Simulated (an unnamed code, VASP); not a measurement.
## MoP in two plane-wave programs

Wanted: the spread between two codes on one cell, functional and k mesh. The cell is taken from a series of runs on this material, whose earlier steps may have relaxed, scaled, displaced or heated it; both programs get it as it stands.

Method: plane waves, with VASP 6.6.1 beside it; PBE, in the unnamed code.

## (1) The structure

Symmetry: P-6m2, No. 187, hexagonal system. Conventional cell: a = 3.241 Å, b = 3.241 Å, c = 3.195 Å, α = 90.00°, β = 90.00°, γ = 120.00°. Nearest to Mo lie 6 P at 2.46 Å. P has 6 Mo at 2.46 Å nearest. Farther neighbours are not listed.

As a file:

```xyz
2
Lattice="3.2407 0.0000 0.0000 -1.6203 2.8065 0.0000 0.0000 0.0000 3.1953" Properties=species:S:1:pos:R:3 pbc="T T T"
Mo    0.0000    0.0000    0.0000
P     0.0000    1.8710    1.5977
```

## (2) VASP: zone-centre phonons, PBE

Second derivatives magnify differences that forces hide, and they need a tight electronic threshold.

Lines of VASP's logs that name or quote its potential files are left out.

Input file INCAR:

```
SYSTEM = MoP
PREC = Accurate
ENCUT = 500
EDIFF = 1E-08
NELM = 120
ISMEAR = 1
SIGMA = 0.2
LREAL = .FALSE.
ALGO = Normal
GGA = PE
NBANDS = 15
LASPH = .TRUE.
LORBIT = 11
LWAVE = .FALSE.
LCHARG = .FALSE.
ISIF = 2
IBRION = 8
GGA_COMPAT = .FALSE.
KPAR = 2
```

Input file POSCAR:

```
MoP
1.0
    3.2406845818      0.0000000000      0.0000000000
   -1.6203422909      2.8065151735      0.0000000000
    0.0000000000      0.0000000000      3.1953055021
Mo P
1 1
Direct
    0.0000000000      0.0000000000      0.0000000000
    0.3333333333      0.6666666667      0.5000000000
```

Input file KPOINTS:

```
Automatic mesh
0
Gamma
15 15 16
0 0 0
```

Potentials, in the order of the species: Mo_sv and P (PBE family, release 64).

Command:

```bash
mpirun -np 2 vasp_std
```

Numbers of over 12 decimals in the logs are rounded to 6 here.

What it wrote:

```text
[banner, memory and clock lines left out]
running    2 mpi-ranks, on    1 nodes
 distrk:  each k-point on    1 cores,    2 groups
 distr:  one band on    1 cores,    1 groups

 POSCAR found type information on POSCAR MoP
 POSCAR found :  2 types and       2 ions
 LDA part: xc-table for (Slater+PW92), standard interpolation
 POSCAR, INCAR and KPOINTS ok, starting setup
 FFT: planning ... GRIDC
 FFT: planning ... GRID_SOFT
 FFT: planning ... GRID
 WAVECAR not read
 entering main loop
       N       E                     dE             d eps       ncg     rms          rms(c)
DAV:   1     0.113887662129E+03    0.11389E+03   -0.97531E+03  7306   0.117E+03
DAV:   2    -0.163530361636E+02   -0.13024E+03   -0.12726E+03  9040   0.321E+02
DAV:   3    -0.186833687259E+02   -0.23303E+01   -0.23187E+01  8851   0.413E+01
DAV:   4    -0.186941867450E+02   -0.10818E-01   -0.10813E-01  8900   0.323E+00
DAV:   5    -0.186942812196E+02   -0.94475E-04   -0.94473E-04  8851   0.284E-01    0.211E+01
DAV:   6    -0.177182186966E+02    0.97606E+00   -0.42586E+00  7997   0.173E+01    0.492E+00
DAV:   7    -0.176788783404E+02    0.39340E-01   -0.21884E-01  7486   0.402E+00    0.383E+00
DAV:   8    -0.176684749765E+02    0.10403E-01   -0.30484E-02  9180   0.143E+00    0.298E-01
DAV:   9    -0.176684392834E+02    0.35693E-04   -0.61968E-04  8144   0.240E-01    0.189E-01
DAV:  10    -0.176684787185E+02   -0.39435E-04   -0.23377E-04  8837   0.148E-01    0.283E-02
DAV:  11    -0.176684782277E+02    0.49078E-06   -0.19171E-05  8249   0.422E-02    0.196E-02
DAV:  12    -0.176684778092E+02    0.41847E-06   -0.11309E-06  8760   0.845E-03    0.158E-03
DAV:  13    -0.176684776424E+02    0.16677E-06   -0.47324E-08  8193   0.203E-03    0.896E-04
DAV:  14    -0.176684776343E+02    0.80968E-08   -0.29132E-09  4793   0.439E-04
   1 F= -.17668478E+02 E0= -.17668317E+02  d E =-.483038E-03
 Linear response reoptimize wavefunctions to high precision
DAV:   1    -0.176684776410E+02   -0.66852E-08   -0.72721E-10  6445   0.269E-04
DAV:   2    -0.176684776410E+02    0.90949E-11   -0.38758E-11  3925   0.583E-05
 Linear response DOF=           4
 Linear response progress:
  Degree of freedom:   1/  4
       N       E                     dE             d eps       ncg     rms          rms(c)
RMM:   1    -0.777010806348E+00   -0.77701E+00    0.40903E+00 32003   0.234E+01
RMM:   2    -0.573001900917E+00    0.20401E+00   -0.28739E-01 46029   0.417E+00    0.169E-01
RMM:   3    -0.572046138126E+00    0.95576E-03   -0.53105E-03 60871   0.547E-01    0.919E-02
RMM:   4    -0.571036610837E+00    0.10095E-02   -0.42608E-04 68490   0.164E-01    0.353E-02
RMM:   5    -0.570806526239E+00    0.23008E-03   -0.53955E-05 70726   0.500E-02    0.800E-03
RMM:   6    -0.570859262768E+00   -0.52737E-04   -0.81045E-06 63251   0.159E-02    0.164E-03
RMM:   7    -0.570876684906E+00   -0.17422E-04   -0.12779E-06 69864   0.600E-03    0.678E-04
RMM:   8    -0.570876123099E+00    0.56181E-06   -0.48836E-07 68206   0.247E-03    0.104E-04
RMM:   9    -0.570878162606E+00   -0.20395E-05   -0.50136E-07 67134   0.108E-03    0.587E-05
RMM:  10    -0.570879861447E+00   -0.16988E-05   -0.11322E-07 66703   0.523E-04    0.206E-05
RMM:  11    -0.570880460999E+00   -0.59955E-06   -0.10664E-07 70167   0.256E-04    0.812E-06
RMM:  12    -0.570880375158E+00    0.85841E-07   -0.25197E-08 68504   0.121E-04    0.423E-06
RMM:  13    -0.570880453126E+00   -0.77968E-07   -0.26209E-08 69261   0.652E-05    0.343E-06
RMM:  14    -0.570880629806E+00   -0.17668E-06   -0.94947E-09 64124   0.445E-05    0.165E-06
RMM:  15    -0.570880597457E+00    0.32349E-07   -0.55926E-09 62789   0.209E-05    0.246E-07
RMM:  16    -0.570880605101E+00   -0.76450E-08   -0.26387E-09 60617   0.111E-05    0.147E-07
 first order change of Fermi-energy  -0.16211E-03
 force on displaced ion       1 direction 1 : -13.575  -0.001   0.000
 Linear response progress:
  Degree of freedom:   2/  4
       N       E                     dE             d eps       ncg     rms          rms(c)
RMM:   1    -0.794579315499E+00   -0.79458E+00    0.40532E+00 12090   0.232E+01
RMM:   2    -0.593113701094E+00    0.20147E+00   -0.27827E-01 17231   0.387E+00    0.151E-01
RMM:   3    -0.592395102755E+00    0.71860E-03   -0.42945E-03 21353   0.497E-01    0.826E-02
RMM:   4    -0.591404509380E+00    0.99059E-03   -0.40074E-04 22423   0.151E-01    0.250E-02
RMM:   5    -0.591262854222E+00    0.14166E-03   -0.46823E-05 25334   0.413E-02    0.137E-02
RMM:   6    -0.591206593555E+00    0.56261E-04   -0.75549E-06 22983   0.163E-02    0.939E-04
RMM:   7    -0.591214196199E+00   -0.76026E-05   -0.12173E-06 24023   0.469E-03    0.521E-04
RMM:   8    -0.591225918045E+00   -0.11722E-04   -0.21119E-07 23223   0.229E-03    0.174E-04
RMM:   9    -0.591228843572E+00   -0.29255E-05   -0.10047E-07 25268   0.872E-04    0.729E-05
RMM:  10    -0.591227666148E+00    0.11774E-05   -0.49538E-08 23495   0.462E-04    0.270E-05
RMM:  11    -0.591227892008E+00   -0.22586E-06   -0.38995E-08 23655   0.207E-04    0.206E-05
RMM:  12    -0.591228409281E+00   -0.51727E-06   -0.23634E-08 23219   0.130E-04    0.649E-06
RMM:  13    -0.591228528901E+00   -0.11962E-06   -0.15210E-08 25584   0.624E-05    0.272E-06
RMM:  14    -0.591228599831E+00   -0.70930E-07   -0.70150E-09 25202   0.327E-05    0.113E-06
RMM:  15    -0.591228637245E+00   -0.37414E-07   -0.33726E-09 25225   0.182E-05    0.295E-07
RMM:  16    -0.591228638306E+00   -0.10611E-08   -0.25382E-09 19712   0.903E-06    0.210E-07
 first order change of Fermi-energy   0.13562E-02
 force on displaced ion       1 direction 3 :   0.000  -0.000 -13.320
 Linear response progress:
  Degree of freedom:   3/  4
       N       E                     dE             d eps       ncg     rms          rms(c)
RMM:   1    -0.513519971568E-01   -0.51352E-01   -0.44729E-02 74301   0.139E+00
RMM:   2    -0.424677867538E-01    0.88842E-02   -0.35361E-03 48709   0.360E-01    0.126E-01
RMM:   3    -0.427287619151E-01   -0.26098E-03   -0.18020E-04 49197   0.769E-02    0.705E-02
RMM:   4    -0.430281473286E-01   -0.29939E-03   -0.10168E-04 50172   0.530E-02    0.144E-02
RMM:   5    -0.430135496781E-01    0.14598E-04   -0.62315E-06 52558   0.141E-02    0.357E-03
RMM:   6    -0.430128559456E-01    0.69373E-06   -0.16503E-07 51735   0.208E-03    0.226E-03
RMM:   7    -0.430147691760E-01   -0.19132E-05    0.35367E-07 49939   0.103E-03    0.342E-04
RMM:   8    -0.430147260574E-01    0.43119E-07    0.32693E-08 55739   0.239E-04    0.123E-04
RMM:   9    -0.430147925823E-01   -0.66525E-07   -0.30709E-08 51215   0.617E-05    0.526E-06
RMM:  10    -0.430147717351E-01    0.20847E-07    0.69200E-09 53548   0.166E-05    0.262E-06
RMM:  11    -0.430147364979E-01    0.35237E-07   -0.36695E-09 50149   0.544E-06    0.113E-06
RMM:  12    -0.430147414014E-01   -0.49035E-08   -0.46860E-09 35714   0.149E-06    0.311E-07
 first order change of Fermi-energy   0.50105E-04
 force on displaced ion       2 direction 1 : -13.579  -0.000   0.000
 Linear response progress:
  Degree of freedom:   4/  4
       N       E                     dE             d eps       ncg     rms          rms(c)
RMM:   1    -0.574055401984E-01   -0.57406E-01   -0.36279E-02 26728   0.158E+00
RMM:   2    -0.480145866408E-01    0.93910E-02   -0.38530E-03 18096   0.374E-01    0.119E-01
RMM:   3    -0.482747196277E-01   -0.26013E-03   -0.48256E-04 17468   0.119E-01    0.548E-02
RMM:   4    -0.486328648471E-01   -0.35815E-03   -0.18381E-04 18637   0.759E-02    0.158E-02
RMM:   5    -0.486511969861E-01   -0.18332E-04   -0.72764E-06 18788   0.246E-02    0.503E-03
RMM:   6    -0.486633614449E-01   -0.12164E-04   -0.41215E-07 18205   0.459E-03    0.339E-03
RMM:   7    -0.486645236148E-01   -0.11622E-05   -0.49547E-08 18709   0.172E-03    0.676E-04
RMM:   8    -0.486667358647E-01   -0.22122E-05   -0.94202E-09 19277   0.496E-04    0.172E-04
RMM:   9    -0.486670462950E-01   -0.31043E-06   -0.12919E-09 19452   0.111E-04    0.551E-05
RMM:  10    -0.486669547420E-01    0.91553E-07    0.27813E-08 18330   0.475E-05    0.110E-05
RMM:  11    -0.486670044649E-01   -0.49723E-07    0.80163E-09 18024   0.240E-05    0.124E-06
RMM:  12    -0.486669972994E-01    0.71655E-08    0.10419E-08 18661   0.509E-06    0.274E-07
 first order change of Fermi-energy  -0.59460E-03
 force on displaced ion       2 direction 3 :   0.000   0.000 -13.313
 Linear response finished
```

From OUTCAR (step 2):

```text
ion  position               nearest neighbor table
   1  0.000  0.000  0.000-   2 2.46   2 2.46   2 2.46   2 2.46   2 2.46   2 2.46
   2  0.333  0.667  0.500-   1 2.46   1 2.46   1 2.46   1 2.46   1 2.46   1 2.46

  LATTYP: Found a hexagonal cell.
 ALAT       =     3.2406845818
 C/A-ratio  =     0.9859970699

 Subroutine GETGRP returns: Found 12 space group operations
 (whereof 12 operations were pure point group operations)

The static configuration has the point symmetry D_3h.

 Found    243 irreducible k-points:

   k-points           NKPTS =    243   k-points in BZ     NKDIM =    243   number of bands    NBANDS=     15

   dimension x,y,z NGX =    24 NGY =   24 NGZ =   24
   dimension x,y,z NGXF=    48 NGYF=   48 NGZF=   48

   ENCUT  =  500.0 eV  36.75 Ry    6.06 a.u.   5.91  5.91  5.83*2*pi/ulx,y,z

   NELECT =      19.0000    total number of electrons

 k-points in reciprocal lattice and weights: Automatic mesh
   0.00000000  0.00000000  0.00000000       0.000
   0.06666667  0.00000000  0.00000000       0.002
   0.13333333 -0.00000000  0.00000000       0.002
   0.20000000 -0.00000000  0.00000000       0.002
   0.26666667 -0.00000000  0.00000000       0.002
   0.33333333  0.00000000  0.00000000       0.002
   0.40000000  0.00000000  0.00000000       0.002
   0.46666667  0.00000000  0.00000000       0.002
   0.06666667  0.06666667  0.00000000       0.002
[...]
0.33333333  0.26666667  0.50000000       0.003
   0.33333333  0.33333333  0.50000000       0.001

 average (electrostatic) potential at core
       1 -70.1716       2 -77.5196

  Total        0.0233452      0.0233452      0.0238757      0.0000000     -0.0000000      0.0000000
  in kB        1.2870361      1.2870361      1.3162839      0.0000000     -0.0000000      0.0000000
  external PRESSURE =       1.2967854 kB  Pullay stress =       0.0000000 kB

  energy-cutoff  :      500.00
  volume of cell :       29.06
      direct lattice vectors                 reciprocal lattice vectors
     3.240684582  0.000000000  0.000000000     0.308576776  0.178156885  0.000000000
    -1.620342291  2.806515173  0.000000000     0.000000000  0.356313769  0.000000000
     0.000000000  0.000000000  3.195305502     0.000000000  0.000000000  0.312959121

 POSITION                                       TOTAL-FORCE (eV/Angst)
 -----------------------------------------------------------------------------------
      0.00000      0.00000      0.00000        -0.000000      0.000000      0.000000
     -0.00000      1.87101      1.59765         0.000000     -0.000000      0.000000
 -----------------------------------------------------------------------------------
    total drift:                               -0.000000      0.000000      0.000000

 Eigenvectors and eigenvalues of the dynamical matrix
 ----------------------------------------------------

   1 f  =   11.904874 THz    74.800528 2PiTHz  397.103847 cm-1    49.234580 meV
             X         Y         Z           dx          dy          dz
      0.000000  0.000000  0.000000     0.000000   -0.493965   -0.000000
     -0.000000  1.871010  1.597653     0.000000    0.869482    0.000000

   2 f  =   11.904874 THz    74.800528 2PiTHz  397.103847 cm-1    49.234580 meV
             X         Y         Z           dx          dy          dz
      0.000000  0.000000  0.000000    -0.493965    0.000000   -0.000000
     -0.000000  1.871010  1.597653     0.869482   -0.000000    0.000000

   3 f  =   11.788963 THz    74.072240 2PiTHz  393.237482 cm-1    48.755212 meV
             X         Y         Z           dx          dy          dz
      0.000000  0.000000  0.000000     0.000000    0.000000   -0.494109
     -0.000000  1.871010  1.597653    -0.000000    0.000000    0.869400

   4 f/i=    0.000737 THz     0.004634 2PiTHz    0.024600 cm-1     0.003050 meV
             X         Y         Z           dx          dy          dz
      0.000000  0.000000  0.000000    -0.733206   -0.467341   -0.000000
     -0.000000  1.871010  1.597653    -0.416545   -0.265503    0.000000

   5 f/i=    0.000737 THz     0.004634 2PiTHz    0.024600 cm-1     0.003050 meV
             X         Y         Z           dx          dy          dz
      0.000000  0.000000  0.000000     0.467341   -0.733206    0.000000
     -0.000000  1.871010  1.597653     0.265503   -0.416545    0.000000

   6 f/i=    0.001214 THz     0.007627 2PiTHz    0.040490 cm-1     0.005020 meV
             X         Y         Z           dx          dy          dz
      0.000000  0.000000  0.000000    -0.000000    0.000000    0.869400
     -0.000000  1.871010  1.597653     0.000000    0.000000    0.494109

 ELASTIC MODULI CONTR FROM IONIC RELAXATION (kBar)
 Direction    XX          YY          ZZ          XY          YZ          ZX
 --------------------------------------------------------------------------------
 XX        -176.5833    176.5833      0.0000      0.0000      0.0000      0.0000
 YY         176.5833   -176.5833      0.0000     -0.0000      0.0000      0.0000
 ZZ           0.0000      0.0000      0.0000      0.0000      0.0000      0.0000
 XY           0.0000     -0.0000      0.0000   -176.5833      0.0000      0.0000
 YZ           0.0000      0.0000      0.0000      0.0000      0.0000      0.0000
 ZX           0.0000      0.0000      0.0000      0.0000      0.0000      0.0000
 --------------------------------------------------------------------------------
```

This run has no spin polarisation. Its electron count is odd, so without a moment it is a metal by construction.

[end of part 1 of 2]

[Lines on the potential files, build, host, timing and source positions are cut from VASP's logs without a mark.]

[Logs are printed without paths, hosts, clocks, repeated set-up lines and the standing remarks that a program may print on its own settings, such as how far it seeks lower states.]

[Hosts, paths, dates, database ids (printed as entryN), source tags and the programs' standing remarks are cut or masked in the printed files.]

[VASP runs that did not converge can be left out without a line of their own.]
